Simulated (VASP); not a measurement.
Here is a VASP 6.6.1 calculation.

File INCAR:

```
SYSTEM = LaAgSb2
PREC = Accurate ; ENCUT = 600
EDIFF = 1E-7 ; ISMEAR = 1
SIGMA = 0.1 ; LREAL = .False.
LASPH = .True. ; NELM = 80
ALGO = Normal ; ISIF = 3
LWAVE = .False. ; LCHARG = .False.
GGA = PS ; IBRION = 2
NSW = 90 ; EDIFFG = -0.005
KPAR = 2
```

The input KPOINTS:

```
Automatic mesh
0
Gamma
  8 8 4
  0 0 0
```

POSCAR

```
LaAgSb2                                 
1.0
    4.3713781171     -0.0000000000     -0.0000000000
   -0.0000000000      4.3713781171      0.0000000000
   -0.0000000000      0.0000000000     10.6914113958
  La              Ag              Sb            
     2     2     4
Direct
     0.0000000000000000    0.5000000000000000    0.2587494619601078
     0.5000000000000000    0.0000000000000000    0.7412505380398920
     0.0000000000000000    0.0000000000000000    0.0000000000000000
     0.5000000000000000    0.5000000000000000    0.0000000000000000
     0.0000000000000000    0.5000000000000000    0.8299200304684994
     0.5000000000000000    0.0000000000000000    0.1700799695315006
     0.0000000000000000    0.0000000000000000    0.5000000000000000
     0.5000000000000000    0.5000000000000000    0.5000000000000000
```

Potentials or basis: VASP PAW PBE potentials, release 64 (La, Ag, Sb).

Run with:

```console
$ cat potpaw_PBE.64/La/POTCAR potpaw_PBE.64/Ag/POTCAR potpaw_PBE.64/Sb/POTCAR > POTCAR
$ mpirun -np 2 vasp_std > vasp.out
```

Estimate the band gap on the k mesh.

none (metal or under the smearing width).

Final structure:
```
La Ag Sb
1.0
     4.37138    0.00000    0.00000
     0.00000    4.37138    0.00000
     0.00000    0.00000   10.69141
La Ag Sb
2 2 4
Direct
  0.00000 0.50000 0.25875
  0.50000 0.00000 0.74125
  0.00000 0.00000 0.00000
  0.50000 0.50000 0.00000
  0.00000 0.50000 0.82992
  0.50000 0.00000 0.17008
  0.00000 0.00000 0.50000
  0.50000 0.50000 0.50000
```

Caveat: the relaxation stopped at its first step, so nothing moved. Spin-orbit coupling is left out, which matters for the levels of La, Sb.

Timing: the PBEsol cell relaxation behind this (8 atoms in its input) took 3.8 min of wall time on 2 MPI ranks of AMD EPYC 9R14 (Zen 4). The host was shared, so the time is rough.
